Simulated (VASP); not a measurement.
Crystal: ScPd.

```xyz
2
Lattice="3.2830 0.0000 0.0000 0.0000 3.2830 0.0000 0.0000 0.0000 3.2830" Properties=species:S:1:pos:R:3 pbc="T T T"
Sc    1.6415    1.6415    1.6415
Pd    0.0000    0.0000    0.0000
```

* Program: VASP 6.6.1
* Task: relaxation of cell and atoms
* Functional: LDA
* Potentials or basis: VASP PAW LDA potentials, release 64 (Sc_sv, Pd)
* Cutoff: 600 eV
* k mesh: 8 × 8 × 8
* Occupations: fermi-dirac, width 0.05 eV
* Spin: no spin polarisation

At the start: pressure -5.5 GPa; volume 17.69 Å³/atom.

How do energy, volume and symmetry change on relaxing?

Over 3 steps the energy falls by 14.0 meV/atom and the volume is 16.91 Å³/atom (-4.4 %); space group Pm-3m (No. 221, to 0.05 Å).

Step by step:
```tsv
step	energy change (eV)	largest force (eV/Å)	pressure (GPa)	volume (Å³)
1	0.0000	0.0000	-5.48	35.38
2	-0.0009	0.0000	6.30	32.38
3	-0.0280	0.0000	-0.04	33.82
```

Final structure:
```cif
data_structure
_symmetry_space_group_name_H-M 'P 1'
_symmetry_Int_Tables_number 1
_cell_length_a 3.2339
_cell_length_b 3.2339
_cell_length_c 3.2339
_cell_angle_alpha 90.000
_cell_angle_beta 90.000
_cell_angle_gamma 90.000
_cell_volume 33.82
loop_
_atom_site_label
_atom_site_type_symbol
_atom_site_fract_x
_atom_site_fract_y
_atom_site_fract_z
_atom_site_occupancy
Sc1 Sc 0.50000 0.50000 0.50000 1
Pd1 Pd 0.00000 0.00000 0.00000 1
```

Time and hardware: the LDA cell relaxation behind this (2 atoms in its input) took 22 s of wall time on one MPI rank of Intel Xeon 6975P-C (Granite Rapids). The command was `mpirun -np 1 vasp_std > vasp.out`. The host was shared with other jobs, which can slow a run.
